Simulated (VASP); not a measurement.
# LuZn (Pm-3m) in VASP: single point with r2SCAN

Aim: the single point of LuZn with r2SCAN.

All numbers are computed with VASP 6.6.1; they aren't measurements. Logs are shortened: lines on timing, memory, paths and dates and some standing lists are left out, and cuts for length are marked.

## (1) The cell of the first run

The structure is cubic, space group Pm-3m (No. 221). Conventional cell: a = 3.534 Å, b = 3.534 Å, c = 3.534 Å, α = 90.00°, β = 90.00°, γ = 90.00°. Within 4.0 Å of Lu (site symmetry m-3m) lie 8 Zn at 3.06 Å and 6 Lu at 3.53 Å. Within 4.0 Å of Zn (site symmetry m-3m) lie 8 Lu at 3.06 Å and 6 Zn at 3.53 Å.

## (2) Single point, r2SCAN

Contents of POSCAR:

```
LuZn
1.0
    3.5343030000      0.0000000000      0.0000000000
    0.0000000000      3.5343030000      0.0000000000
    0.0000000000      0.0000000000      3.5343030000
Lu Zn
1 1
Direct
    0.0000000000      0.0000000000      0.0000000000
    0.5000000000      0.5000000000      0.5000000000
```

Contents of INCAR.step1:

```
SYSTEM = LuZn
  ALGO = Normal
  EDIFF = 1E-5
  ENCUT = 660
  GGA = PE
  GGA_COMPAT = .FALSE.
  ISMEAR = 0
  LASPH = .TRUE.
  LCHARG = .FALSE.
  LREAL = .FALSE.
  LWAVE = .TRUE.
  NBANDS = 26
  NELM = 120
  PREC = Accurate
  SIGMA = 0.0977
```

Contents of INCAR.step2:

```
SYSTEM = LuZn
  ALGO = Normal
  EDIFF = 1E-6
  ENCUT = 660
  GGA_COMPAT = .FALSE.
  ISIF = 2
  ISMEAR = 0
  ISTART = 1
  LASPH = .TRUE.
  LCHARG = .FALSE.
  LMIXTAU = .TRUE.
  LREAL = .FALSE.
  LWAVE = .FALSE.
  METAGGA = R2SCAN
  NBANDS = 26
  NELM = 120
  PREC = Accurate
  SIGMA = 0.0977
```

Contents of KPOINTS:

```
k-points
0
G
  10 10 10
  0 0 0
```

Potentials or basis: VASP PAW PBE potentials, release 64 (Lu, Zn).

Launch:

```sh
$ cat potpaw_PBE.64/Lu/POTCAR potpaw_PBE.64/Zn/POTCAR > POTCAR
$ cp INCAR.step1 INCAR
$ mpirun -np 1 vasp_std > vasp.out
$ cp INCAR.step2 INCAR
$ mpirun -np 1 vasp_std > vasp.out
```

OUTCAR:

```text
SYSTEM = LuZn
   EDIFF = 1E-6
   ENCUT = 660
   ISIF = 2
   ISMEAR = 0
   ISTART = 1
   LASPH = .TRUE.
   LREAL = .FALSE.
   METAGGA = R2SCAN
   NELM = 120
   PREC = Accurate

 ion  position               nearest neighbor table
   1  0.000  0.000  0.000-   2 3.06   2 3.06   2 3.06   2 3.06   2 3.06   2 3.06   2 3.06   2 3.06

   2  0.500  0.500  0.500-   1 3.06   1 3.06   1 3.06   1 3.06   1 3.06   1 3.06   1 3.06   1 3.06

  LATTYP: Found a simple cubic cell.
 ALAT       =     3.5343030000

  Lattice vectors:

 A1 = (   3.5343030000,   0.0000000000,   0.0000000000)
 A2 = (   0.0000000000,   3.5343030000,   0.0000000000)
 A3 = (   0.0000000000,   0.0000000000,   3.5343030000)

Analysis of symmetry for initial positions (statically):
=====================================================================
 Subroutine PRICEL returns:
 Original cell was already a primitive cell.

 Routine SETGRP: Setting up the symmetry group for a
 simple cubic supercell.

 Subroutine GETGRP returns: Found 48 space group operations
 (whereof 48 operations were pure point group operations)
 out of a pool of 48 trial point group operations.

The static configuration has the point symmetry O_h .

Analysis of symmetry for dynamics (positions and initial velocities):
=====================================================================
 Subroutine PRICEL returns:
 Original cell was already a primitive cell.

 Routine SETGRP: Setting up the symmetry group for a
 simple cubic supercell.

 Subroutine GETGRP returns: Found 48 space group operations
 (whereof 48 operations were pure point group operations)
 out of a pool of 48 trial point group operations.

The dynamic configuration has the point symmetry O_h .

 Subroutine INISYM returns: Found 48 space group operations
 (whereof 48 operations are pure point group operations),
 and found     1 'primitive' translations

----------------------------------------------------------------------------------------

                                     Primitive cell

  volume of cell :      44.1480

  direct lattice vectors                    reciprocal lattice vectors
     3.534303000  0.000000000  0.000000000     0.282941219  0.000000000  0.000000000
     0.000000000  3.534303000  0.000000000     0.000000000  0.282941219  0.000000000
     0.000000000  0.000000000  3.534303000     0.000000000  0.000000000  0.282941219

  length of vectors
     3.534303000  3.534303000  3.534303000     0.282941219  0.282941219  0.282941219

  position of ions in fractional coordinates (direct lattice)
     0.000000000  0.000000000  0.000000000
     0.500000000  0.500000000  0.500000000

  ion indices of the primitive-cell ions
   primitive index   ion index
                 1           1
                 2           2

----------------------------------------------------------------------------------------

 KPOINTS: k-points

Automatic generation of k-mesh.
 Grid dimensions read from file:
 generate k-points for:   10   10   10

 Generating k-lattice:

  Cartesian coordinates                     Fractional coordinates (reciprocal lattice)
     0.028294122  0.000000000  0.000000000     0.100000000  0.000000000  0.000000000
     0.000000000  0.028294122  0.000000000     0.000000000  0.100000000  0.000000000
     0.000000000  0.000000000  0.028294122     0.000000000  0.000000000  0.100000000

  Length of vectors
     0.028294122  0.028294122  0.028294122

  Shift w.r.t. Gamma in fractional coordinates (k-lattice)
     0.000000000  0.000000000  0.000000000

 Subroutine IBZKPT returns following result:
 ===========================================

 Found     56 irreducible k-points:

 Following reciprocal coordinates:
            Coordinates               Weight
  0.000000  0.000000  0.000000      1.000000
  0.100000  0.000000  0.000000      6.000000
  0.200000  0.000000  0.000000      6.000000
  0.300000  0.000000  0.000000      6.000000
  0.400000  0.000000  0.000000      6.000000
  0.500000  0.000000  0.000000      3.000000
[... 16 lines left out ...]
  0.200000  0.100000  0.100000     24.000000
  0.300000  0.100000  0.100000     24.000000
 [... further k-points ...]
   k-points           NKPTS =     56   k-points in BZ     NKDIM =     56   number of bands    NBANDS=     26
   number of dos      NEDOS =    301   number of ions     NIONS =      2
   total plane-waves  NPLWV =  27000
   dimension x,y,z NGX =    30 NGY =   30 NGZ =   30
   dimension x,y,z NGXF=    60 NGYF=   60 NGZF=   60
   ions per type =               1   1
   NGX,Y,Z   is equivalent  to a cutoff of  14.11, 14.11, 14.11 a.u.
   NGXF,Y,Z  is equivalent  to a cutoff of  28.22, 28.22, 28.22 a.u.
 SYSTEM =  LuZn
   PREC   = accura    normal or accurate (medium, high low for compatibility)
   ISTART =      1    job   : 0-new  1-cont  2-samecut
   ICHARG =      0    charge: 1-file 2-atom 10-const
   ISPIN  =      1    spin polarized calculation?
   LNONCOLLINEAR =      F non collinear calculations
   LSORBIT =      F    spin-orbit coupling
   LASPH  =      T    aspherical Exc in radial PAW
   ENCUT  =  660.0 eV  48.51 Ry    6.96 a.u.   7.40  7.40  7.40*2*pi/ulx,y,z
   NELM   =    120;   NELMIN=  2; NELMDL=  0     # of ELM steps
   EDIFF  = 0.1E-05   stopping-criterion for ELM
   LREAL  =      F    real-space projection
[... 7 lines left out ...]
   TEBEG  =    0.0;   TEEND  =   0.0 temperature during run
   PSTRESS=    0.0 pullay stress
   NELECT =      37.0000    total number of electrons
   NUPDOWN=      -1.0000    fix difference up-down
   EMIN   =  10.00;   EMAX   =-10.00  energy-range for DOS
   EFERMI =   0.00;   METHOD = LEGACY
   ISMEAR =     0;   SIGMA  =   0.10  broadening in eV -4-tet -1-fermi 0-gaus
   EFERMI_NEDOS =   21; number of points for ismear=-14 and -15
   IALGO  =     38    algorithm
   IMIX   =      4    mixing-type and parameters
     AMIX     =   0.40;   BMIX     =  1.00
     AMIX_MAG =   1.60;   BMIX_MAG =  1.00
  volume/ion in A,a.u.               =      22.07       148.96
  Fermi-wavevector in a.u.,A,eV,Ry     =   1.543494  2.916781 32.414165  2.382374
  Thomas-Fermi vector in A             =   2.649149
   LORBIT       =      0    0 simple, 1 ext, 2 COOP (PROOUT), +10 PAW based schemes
   METAGGA = R2SCAN    functional components
   LHFCALC =     F    Hartree Fock is set to
   AEXX    =    0.0000 exact exchange contribution
   IVDW    =     0    specifies the selected vdW correction
   LEPSILON=     F    determine dielectric tensor
   LRPA    =     F    only Hartree local field effects (RPA)
 non-spin polarized calculation
 Gauss-broadening in eV      SIGMA  =   0.10
  energy-cutoff  :      660.00
  volume of cell :       44.15
 maximum number of plane-waves:      1743
 NGX is ok and might be reduce to    30
   NGX = 15   NGY = 15   NGZ = 15

 number of electron      37.0000000 magnetization

 Free energy of the ion-electron system (eV)
  ---------------------------------------------------
  ext. energy  EPLUGINS =         0.00000000
  ---------------------------------------------------
  free energy    TOTEN  =       -47.71671582 eV

  energy without entropy =      -47.71201603  energy(sigma->0) =      -47.71436592

 E-fermi :   2.4347     XC(G=0): -12.0037

 val. band max:        2.4245395483   @ k =   0.2000   0.2000   0.2000
 cond. band min:       2.5054600514   @ k =   0.3000   0.2000   0.2000
 fundamental gap:      0.0809205031
 Fermi energy:         2.4346795972

 k-point     1 :       0.0000    0.0000    0.0000
  band No.  band energies     occupation
      1     -55.8832      2.00000
      2     -25.7819      2.00000
      3     -25.7819      2.00000
      4     -25.7819      2.00000
      5      -5.7083      2.00000
      6      -5.0235      2.00000
[... 18 lines left out ...]
     25       7.5062      0.00000
     26      11.3360      0.00000

 k-point     2 :       0.1000    0.0000    0.0000
  band No.  band energies     occupation
      1     -55.8825      2.00000
      2     -25.8035      2.00000
      3     -25.7801      2.00000
      4     -25.7801      2.00000
      5      -5.5500      2.00000
      6      -5.0180      2.00000
[... 18 lines left out ...]
     25       8.5558      0.00000
     26      11.9960      0.00000

 k-point     3 :       0.2000    0.0000    0.0000
  band No.  band energies     occupation
      1     -55.8806      2.00000
      2     -25.8595      2.00000
      3     -25.7753      2.00000
      4     -25.7753      2.00000
      5      -5.1153      2.00000
      6      -5.0033      2.00000
[... 18 lines left out ...]
     25       9.7577      0.00000
     26      12.8807      0.00000

 k-point     4 :       0.3000    0.0000    0.0000
  band No.  band energies     occupation
      1     -55.8783      2.00000
      2     -25.9278      2.00000
      3     -25.7693      2.00000
      4     -25.7693      2.00000
      5      -4.9853      2.00000
      6      -4.9306      2.00000
[... 18 lines left out ...]
     25      11.0239      0.00000
     26      11.9702      0.00000

 k-point     5 :       0.4000    0.0000    0.0000
  band No.  band energies     occupation
      1     -55.8764      2.00000
      2     -25.9824      2.00000
      3     -25.7645      2.00000
      4     -25.7645      2.00000
      5      -4.9707      2.00000
      6      -4.8810      2.00000
[... 18 lines left out ...]
     25      12.3662      0.00000
     26      12.3662      0.00000

 k-point     6 :       0.5000    0.0000    0.0000
  band No.  band energies     occupation
      1     -55.8757      2.00000
      2     -26.0031      2.00000
      3     -25.7626      2.00000
      4     -25.7626      2.00000
      5      -4.9651      2.00000
      6      -4.8637      2.00000
[... 427 lines left out ...]
 k-point    21 :       0.5000    0.5000    0.0000
  band No.  band energies     occupation
      1     -55.8682      2.00000
      2     -25.9713      2.00000
      3     -25.9713      2.00000
      4     -25.7427      2.00000
      5      -5.0648      2.00000
      6      -4.9625      2.00000
[... 18 lines left out ...]
     25       9.7203      0.00000
     26      10.4763      0.00000

 k-point    22 :       0.1000    0.1000    0.1000
  band No.  band energies     occupation
      1     -55.8811      2.00000
      2     -25.8020      2.00000
      3     -25.7984      2.00000
      4     -25.7984      2.00000
      5      -5.2516      2.00000
      6      -4.9864      2.00000
[... 18 lines left out ...]
     25       8.7910      0.00000
     26      13.4938      0.00000

 k-point    23 :       0.2000    0.1000    0.1000
  band No.  band energies     occupation
      1     -55.8792      2.00000
      2     -25.8551      2.00000
      3     -25.7954      2.00000
      4     -25.7934      2.00000
      5      -4.9744      2.00000
      6      -4.9694      2.00000
[... 18 lines left out ...]
     25       9.7774      0.00000
     26      13.7313      0.00000

 k-point    24 :       0.3000    0.1000    0.1000
  band No.  band energies     occupation
      1     -55.8769      2.00000
      2     -25.9227      2.00000
      3     -25.7890      2.00000
      4     -25.7872      2.00000
      5      -4.9594      2.00000
      6      -4.9069      2.00000
[... 18 lines left out ...]
     25      10.9667      0.00000
     26      12.7475      0.00000

 [... further k-points ...]
[... 5 lines left out ...]
  --------------------------------------------------------------------------------------
  -------------------------------------------------------------------------------------
  Total       -1.0250537     -1.0250537     -1.0250537     -0.0000000     -0.0000000     -0.0000000
  in kB      -37.2002503    -37.2002503    -37.2002503     -0.0000000     -0.0000000     -0.0000000
  external PRESSURE =     -37.2002503 kB  Pullay stress =       0.0000000 kB

 VOLUME and BASIS-vectors are now :
 -----------------------------------------------------------------------------
  energy-cutoff  :      660.00
  volume of cell :       44.15
      direct lattice vectors                 reciprocal lattice vectors
     3.534303000  0.000000000  0.000000000     0.282941219  0.000000000  0.000000000
     0.000000000  3.534303000  0.000000000     0.000000000  0.282941219  0.000000000
     0.000000000  0.000000000  3.534303000     0.000000000  0.000000000  0.282941219

 POSITION                                       TOTAL-FORCE (eV/Angst)
 -----------------------------------------------------------------------------------
      0.00000      0.00000      0.00000         0.000000      0.000000      0.000000
      1.76715      1.76715      1.76715         0.000000      0.000000      0.000000
 -----------------------------------------------------------------------------------
    total drift:                               -0.000000      0.000000     -0.000000

  FREE ENERGIE OF THE ION-ELECTRON SYSTEM (eV)
  ---------------------------------------------------
  free  energy   TOTEN  =       -47.7167158151 eV

  energy  without entropy=      -47.7120160325  energy(sigma->0) =      -47.71436592
```

Wall time 5.2 min (1 thread of AMD EPYC 7R13, shared host); peak memory 0.22 GiB.

What came out:

```
Free energy            : -47.7167 eV
Pressure               : -3.7 GPa
Band gap on the k mesh : zero (an odd number of electrons rules out a gap without spin polarisation)
```

Levels at points of the mesh, in eV from the Fermi level:
| k point | band 17 | band 18 | band 19 | band 20 | band 21 | band 22 |
| --- | --- | --- | --- | --- | --- | --- |
| (0.00, 0.00, 0.00) | -5.48 | 0.25 | 0.25 | 4.89 | 4.89 | 4.89 |
| (0.50, 0.00, 0.00) | -4.62 | -4.32 | 0.81 | 1.80 | 1.80 | 5.23 |
| (0.50, 0.50, 0.00) | -4.11 | -0.71 | -0.71 | -0.08 | 3.37 | 3.37 |
| (0.50, 0.50, 0.50) | -1.97 | -1.97 | -1.97 | -0.11 | 4.93 | 4.93 |

Caveat: the cell stands under tension; the PAW data sets were made with another functional, which shifts forces and pressure a little; spin-orbit coupling is left out, which moves the levels of the heavy elements.

The gap in the log of VASP goes by the Fermi energy; the results here count the filled bands.